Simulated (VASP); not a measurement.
# AgB2 (P6/mmm) in VASP: further runs, part 2 of 3

VASP 6.6.1.

**4. Single point, r2SCAN**

File INCAR:

```
SYSTEM = AgB2
PREC = Accurate
ENCUT = 520
EDIFF = 1E-6
ISMEAR = 0
SIGMA = 0.05
LREAL = .False.
LASPH = .True.
NELM = 100
ALGO = Normal
ISIF = 2
LWAVE = .False.
LCHARG = .False.
METAGGA = R2SCAN
LMIXTAU = .True.
ADDGRID = .False.
```

File KPOINTS:

```
regular mesh
0
Gamma
  3 3 3
  0 0 0
```

File POSCAR:

```
AgB2
1.0
    3.0000000000      0.0000000000      0.0000000000
   -1.5000000000      2.5980762114      0.0000000000
    0.0000000000      0.0000000000      3.2400000000
Ag B
1 2
Direct
    0.0000000000      0.0000000000      0.0000000000
    0.6666666667      0.3333333333      0.5000000000
    0.3333333333      0.6666666667      0.5000000000
```

Potentials or basis: VASP PAW PBE potentials, release 64 (Ag, B).

Command:

```console
$ cat potpaw_PBE.64/Ag/POTCAR potpaw_PBE.64/B/POTCAR > POTCAR
$ mpirun -np 1 vasp_std > vasp.out
```

OUTCAR:

```text
SYSTEM = AgB2
   PREC = Accurate
   ENCUT = 520
   EDIFF = 1E-6
   ISMEAR = 0
   LREAL = .False.
   LASPH = .True.
   NELM = 100
   ISIF = 2
   METAGGA = R2SCAN

 Found      6 irreducible k-points:

 Following reciprocal coordinates:
            Coordinates               Weight
  0.000000  0.000000  0.000000      1.000000
  0.333333  0.000000  0.000000      6.000000
  0.333333  0.333333  0.000000      2.000000
  0.000000  0.000000  0.333333      2.000000
  0.333333  0.000000  0.333333     12.000000
  0.333333  0.333333  0.333333      4.000000
   k-points           NKPTS =      6   k-points in BZ     NKDIM =      6   number of bands    NBANDS=     12
   number of dos      NEDOS =    301   number of ions     NIONS =      3
   total plane-waves  NPLWV =  13824
   dimension x,y,z NGX =    24 NGY =   24 NGZ =   24
   dimension x,y,z NGXF=    48 NGYF=   48 NGZF=   48
   ions per type =               1   2
   NGX,Y,Z   is equivalent  to a cutoff of  13.30, 13.30, 12.31 a.u.
   NGXF,Y,Z  is equivalent  to a cutoff of  26.60, 26.60, 24.63 a.u.
 SYSTEM =  AgB2
   PREC   = accura    normal or accurate (medium, high low for compatibility)
   ISTART =      0    job   : 0-new  1-cont  2-samecut
   ICHARG =      2    charge: 1-file 2-atom 10-const
   ISPIN  =      1    spin polarized calculation?
   LNONCOLLINEAR =      F non collinear calculations
[... 73 lines left out ...]
     11      16.6675      0.00000
     12      16.7500      0.00000
[... 61 lines left out ...]
 k-point     6 :       0.3333    0.3333    0.3333
  band No.  band energies     occupation
      1       0.4642      2.00000
      2       0.4642      2.00000
      3       3.2826      2.00000
      4       3.6584      2.00000
      5       3.6584      2.00000
      6       6.3547      2.00000
      7       7.9502      2.00000
      8       7.9503      2.00000
      9      11.9689      0.00001
     10      11.9689      0.00001
     11      15.3742      0.00000
     12      22.7410      0.00000

------------------------ aborting loop because EDIFF is reached ----------------------------------------

  FORCE on cell =-STRESS in cart. coord.  units (eV):
  Direction    XX          YY          ZZ          XY          YZ          ZX
  --------------------------------------------------------------------------------------
  -------------------------------------------------------------------------------------
  Total        6.5497934      6.5497934     11.9273213      0.0000000      0.0000000      0.0000000
  in kB      415.5468836    415.5468836    756.7202377      0.0000000      0.0000000      0.0000000
  external PRESSURE =     529.2713349 kB  Pullay stress =       0.0000000 kB

 VOLUME and BASIS-vectors are now :
 -----------------------------------------------------------------------------
  energy-cutoff  :      520.00
  volume of cell :       25.25
      direct lattice vectors                 reciprocal lattice vectors
     3.000000000  0.000000000  0.000000000     0.333333333  0.192450090  0.000000000
    -1.500000000  2.598076211  0.000000000     0.000000000  0.384900179  0.000000000
     0.000000000  0.000000000  3.240000000     0.000000000  0.000000000  0.308641975

 POSITION                                       TOTAL-FORCE (eV/Angst)
 -----------------------------------------------------------------------------------
      0.00000      0.00000      0.00000        -0.000000      0.000000      0.000000
      1.50000      0.86603      1.62000        -0.000000      0.000000     -0.000000
     -0.00000      1.73205      1.62000         0.000000     -0.000000      0.000000
 -----------------------------------------------------------------------------------
    total drift:                               -0.000000      0.000000      0.000000

  FREE ENERGIE OF THE ION-ELECTRON SYSTEM (eV)
  ---------------------------------------------------
  free  energy   TOTEN  =       -33.1008929165 eV

  energy  without entropy=      -33.0983218641  energy(sigma->0) =      -33.09960739
```

Run time: 7.2 s. Hardware: 1 thread of Intel Xeon 6975P-C (Granite Rapids), shared host; peak memory 0.14 GiB.

The run converged, but some of its settings lie outside the range that counts as converged, so its numbers aren't taken as properties of the crystal.

Results:

```
Free energy            : -33.1009 eV
Pressure               : 52.9 GPa
Band gap on the k mesh : none (metal or under the smearing width)
```

Caveat: the k mesh is coarse (spacing up to 0.81 Å⁻¹), so the values aren't converged; the pressure on the cell as given is tens of GPa; the PAW data sets were made with another functional, which shifts forces and pressure a little.

**5. Single point, r2SCAN**

INCAR is that of step 4.

KPOINTS is that of step 4.

File POSCAR:

```
AgB2
1.0
    3.0000000000      0.0000000000      0.0000000000
   -1.5000000000      2.5980762114      0.0000000000
    0.0000000000      0.0000000000      3.2400000000
Ag B
1 2
Direct
    0.0172000000      0.0014340000     -0.0107780000
    0.6537670000      0.3220700000      0.4709270000
    0.3421410000      0.7037590000      0.5156140000
```

Potentials or basis: VASP PAW PBE potentials, release 64 (Ag, B).

Command:

```console
$ cat potpaw_PBE.64/Ag/POTCAR potpaw_PBE.64/B/POTCAR > POTCAR
$ mpirun -np 1 vasp_std > vasp.out
```

OUTCAR:

```text
SYSTEM = AgB2
   PREC = Accurate
   ENCUT = 520
   EDIFF = 1E-6
   ISMEAR = 0
   LREAL = .False.
   LASPH = .True.
   NELM = 100
   ISIF = 2
   METAGGA = R2SCAN

 Found     14 irreducible k-points:

 Following reciprocal coordinates:
            Coordinates               Weight
  0.000000  0.000000  0.000000      1.000000
  0.333333  0.000000  0.000000      2.000000
  0.000000  0.333333  0.000000      2.000000
 -0.333333  0.333333  0.000000      2.000000
  0.333333  0.333333  0.000000      2.000000
  0.000000  0.000000  0.333333      2.000000
   k-points           NKPTS =     14   k-points in BZ     NKDIM =     14   number of bands    NBANDS=     12
   number of dos      NEDOS =    301   number of ions     NIONS =      3
   total plane-waves  NPLWV =  13824
   dimension x,y,z NGX =    24 NGY =   24 NGZ =   24
   dimension x,y,z NGXF=    48 NGYF=   48 NGZF=   48
   ions per type =               1   2
   NGX,Y,Z   is equivalent  to a cutoff of  13.30, 13.30, 12.31 a.u.
   NGXF,Y,Z  is equivalent  to a cutoff of  26.60, 26.60, 24.63 a.u.
 SYSTEM =  AgB2
   PREC   = accura    normal or accurate (medium, high low for compatibility)
   ISTART =      0    job   : 0-new  1-cont  2-samecut
   ICHARG =      2    charge: 1-file 2-atom 10-const
   ISPIN  =      1    spin polarized calculation?
   LNONCOLLINEAR =      F non collinear calculations
   LSORBIT =      F    spin-orbit coupling
   LASPH  =      T    aspherical Exc in radial PAW
   ENCUT  =  520.0 eV  38.22 Ry    6.18 a.u.   5.58  5.58  6.02*2*pi/ulx,y,z
   NELM   =    100;   NELMIN=  2; NELMDL= -5     # of ELM steps
   EDIFF  = 0.1E-05   stopping-criterion for ELM
   LREAL  =      F    real-space projection
   EDIFFG = 0.1E-04   stopping-criterion for IOM
   NSW    =      0    number of steps for IOM
   IBRION =     -1    ionic relax: 0-MD 1-quasi-New 2-CG
   NFREE  =      0    steps in history (QN), initial steepest desc. (CG)
   ISIF   =      2    stress and relaxation
   ISYM   =      2    0-nonsym 1-usesym 2-fastsym
   POTIM  = 0.5000    time-step for ionic-motion
   TEBEG  =    0.0;   TEEND  =   0.0 temperature during run
   PSTRESS=    0.0 pullay stress
   NELECT =      17.0000    total number of electrons
   NUPDOWN=      -1.0000    fix difference up-down
   EMIN   =  10.00;   EMAX   =-10.00  energy-range for DOS
   EFERMI =   0.00;   METHOD = LEGACY
   ISMEAR =     0;   SIGMA  =   0.05  broadening in eV -4-tet -1-fermi 0-gaus
   EFERMI_NEDOS =   21; number of points for ismear=-14 and -15
   IALGO  =     38    algorithm
   IMIX   =      4    mixing-type and parameters
     AMIX     =   0.40;   BMIX     =  1.00
     AMIX_MAG =   1.60;   BMIX_MAG =  1.00
  volume/ion in A,a.u.               =       8.42        56.81
  Fermi-wavevector in a.u.,A,eV,Ry     =   1.434779  2.711340 28.008838  2.058591
  Thomas-Fermi vector in A             =   2.554150
   LORBIT       =      0    0 simple, 1 ext, 2 COOP (PROOUT), +10 PAW based schemes
   METAGGA = R2SCAN    functional components
   LHFCALC =     F    Hartree Fock is set to
   AEXX    =    0.0000 exact exchange contribution
   IVDW    =     0    specifies the selected vdW correction
   LEPSILON=     F    determine dielectric tensor
   LRPA    =     F    only Hartree local field effects (RPA)
 non-spin polarized calculation
 Gauss-broadening in eV      SIGMA  =   0.05
  energy-cutoff  :      520.00
  volume of cell :       25.25
 maximum number of plane-waves:       697
 NGX is ok and might be reduce to    24
   NGX = 11   NGY = 11   NGZ = 13

 number of electron      17.0000003 magnetization

 Free energy of the ion-electron system (eV)
  ---------------------------------------------------
  ext. energy  EPLUGINS =         0.00000000
  ---------------------------------------------------
  free energy    TOTEN  =       -32.88020604 eV

  energy without entropy =      -32.87853976  energy(sigma->0) =      -32.87937290

 E-fermi :  11.5311     XC(G=0): -14.2322

 val. band max:       11.5072286302   @ k =   0.0000   0.3333   0.0000
 cond. band min:      11.6700998477   @ k =   0.3333   0.3333   0.3333
 fundamental gap:      0.1628712175
 Fermi energy:        11.5310674797

 k-point     1 :       0.0000    0.0000    0.0000
  band No.  band energies     occupation
      1      -4.4206      2.00000
      2       3.2692      2.00000
      3       3.6312      2.00000
      4       3.8128      2.00000
      5       5.2763      2.00000
      6       5.4270      2.00000
      7       7.4471      2.00000
      8      11.0619      2.00000
      9      12.7564      0.00000
     10      15.5479      0.00000
     11      16.4349      0.00000
     12      17.5829      0.00000

 k-point     2 :       0.3333    0.0000    0.0000
  band No.  band energies     occupation
      1      -2.2709      2.00000
      2       2.1151      2.00000
      3       3.2537      2.00000
      4       3.5672      2.00000
      5       4.9846      2.00000
      6       5.1764      2.00000
      7       7.4599      2.00000
      8       8.4052      2.00000
      9      11.9617      0.00000
     10      15.9985      0.00000
     11      17.1799      0.00000
     12      18.4473      0.00000

 k-point     3 :       0.0000    0.3333    0.0000
  band No.  band energies     occupation
      1      -2.3474      2.00000
      2       2.0156      2.00000
      3       3.4553      2.00000
      4       3.6313      2.00000
      5       4.9864      2.00000
      6       5.1684      2.00000
      7       7.4684      2.00000
      8       8.6463      2.00000
      9      11.5072      1.49986
     10      16.0097      0.00000
     11      17.4564      0.00000
     12      18.4886      0.00000

 k-point     4 :      -0.3333    0.3333    0.0000
  band No.  band energies     occupation
      1      -2.2680      2.00000
      2       2.1248      2.00000
      3       3.2478      2.00000
      4       3.5812      2.00000
      5       4.9747      2.00000
      6       5.1823      2.00000
      7       7.4679      2.00000
      8       8.3348      2.00000
      9      11.9682      0.00000
     10      15.9903      0.00000
     11      17.2358      0.00000
     12      18.4779      0.00000

 k-point     5 :       0.3333    0.3333    0.0000
  band No.  band energies     occupation
      1       0.7060      2.00000
      2       1.1752      2.00000
      3       1.6931      2.00000
      4       3.6370      2.00000
      5       3.9607      2.00000
      6       5.9344      2.00000
      7       6.0747      2.00000
      8       6.8033      2.00000
      9      15.1875      0.00000
     10      15.7867      0.00000
     11      19.4107      0.00000
     12      19.9585      0.00000

 k-point     6 :       0.0000    0.0000    0.3333
  band No.  band energies     occupation
      1      -3.0621      2.00000
      2       1.7385      2.00000
      3       4.1192      2.00000
      4       4.1740      2.00000
      5       4.6558      2.00000
      6       4.9011      2.00000
      7       5.7936      2.00000
      8      10.0387      2.00000
      9      11.8298      0.00000
     10      17.9495      0.00000
     11      18.0715      0.00000
     12      19.9552      0.00000

 [... further k-points ...]
[... 5 lines left out ...]
  --------------------------------------------------------------------------------------
  -------------------------------------------------------------------------------------
  Total        5.3094205      7.9562676     13.2507268      0.0007222      0.0283076     -0.0649697
  in kB      336.8523268    504.7796204    840.6827391      0.0458178      1.7959582     -4.1219551
  external PRESSURE =     560.7715621 kB  Pullay stress =       0.0000000 kB

 VOLUME and BASIS-vectors are now :
 -----------------------------------------------------------------------------
  energy-cutoff  :      520.00
  volume of cell :       25.25
      direct lattice vectors                 reciprocal lattice vectors
     3.000000000  0.000000000  0.000000000     0.333333333  0.192450090  0.000000000
    -1.500000000  2.598076211  0.000000000     0.000000000  0.384900179  0.000000000
     0.000000000  0.000000000  3.240000000     0.000000000  0.000000000  0.308641975

 POSITION                                       TOTAL-FORCE (eV/Angst)
 -----------------------------------------------------------------------------------
      0.04945      0.00373      3.20508        -0.284971      0.036428      0.254771
      1.47820      0.83676      1.52580         0.100941      1.248212      1.261455
     -0.02922      1.82842      1.67059         0.184030     -1.284640     -1.516225
 -----------------------------------------------------------------------------------
    total drift:                               -0.000062      0.000105     -0.000041

  FREE ENERGIE OF THE ION-ELECTRON SYSTEM (eV)
  ---------------------------------------------------
  free  energy   TOTEN  =       -32.8802060438 eV

  energy  without entropy=      -32.8785397592  energy(sigma->0) =      -32.87937290
```

stdout:

```text
POSCAR found type information on POSCAR AgB
 POSCAR found :  2 types and       3 ions
 scaLAPACK will be used
 -----------------------------------------------------------------------------
|                                                                             |
|                                                                             |
|     You enforced a specific xc type in the INCAR file but a different       |
|     I HOPE YOU KNOW WHAT YOU ARE DOING!                                     |
|                                                                             |
 -----------------------------------------------------------------------------

 LDA part: xc-table for (None), standard interpolation
 POSCAR, INCAR and KPOINTS ok, starting setup
 FFT: planning ... GRIDC
 FFT: planning ... GRID_SOFT
 FFT: planning ... GRID
 WAVECAR not read
 entering main loop
```

Wall time 9.2 s (1 thread of Intel Xeon 6975P-C (Granite Rapids), shared host); peak memory 0.14 GiB.

These settings aren't checked as converged: the numbers below hold their error.

What came out:

```yaml
Free_energy: -32.8802 eV
Pressure: 56.1 GPa
Largest_force: 1.996 eV/Å
Band_gap_on_the_k_mesh: none (metal or under the smearing width)
```

Caveat: the k mesh is coarse (spacing up to 0.81 Å⁻¹), so the values aren't converged; the PAW data sets were made with another functional, which shifts forces and pressure a little.

(Part 2 of 3 ends here.)
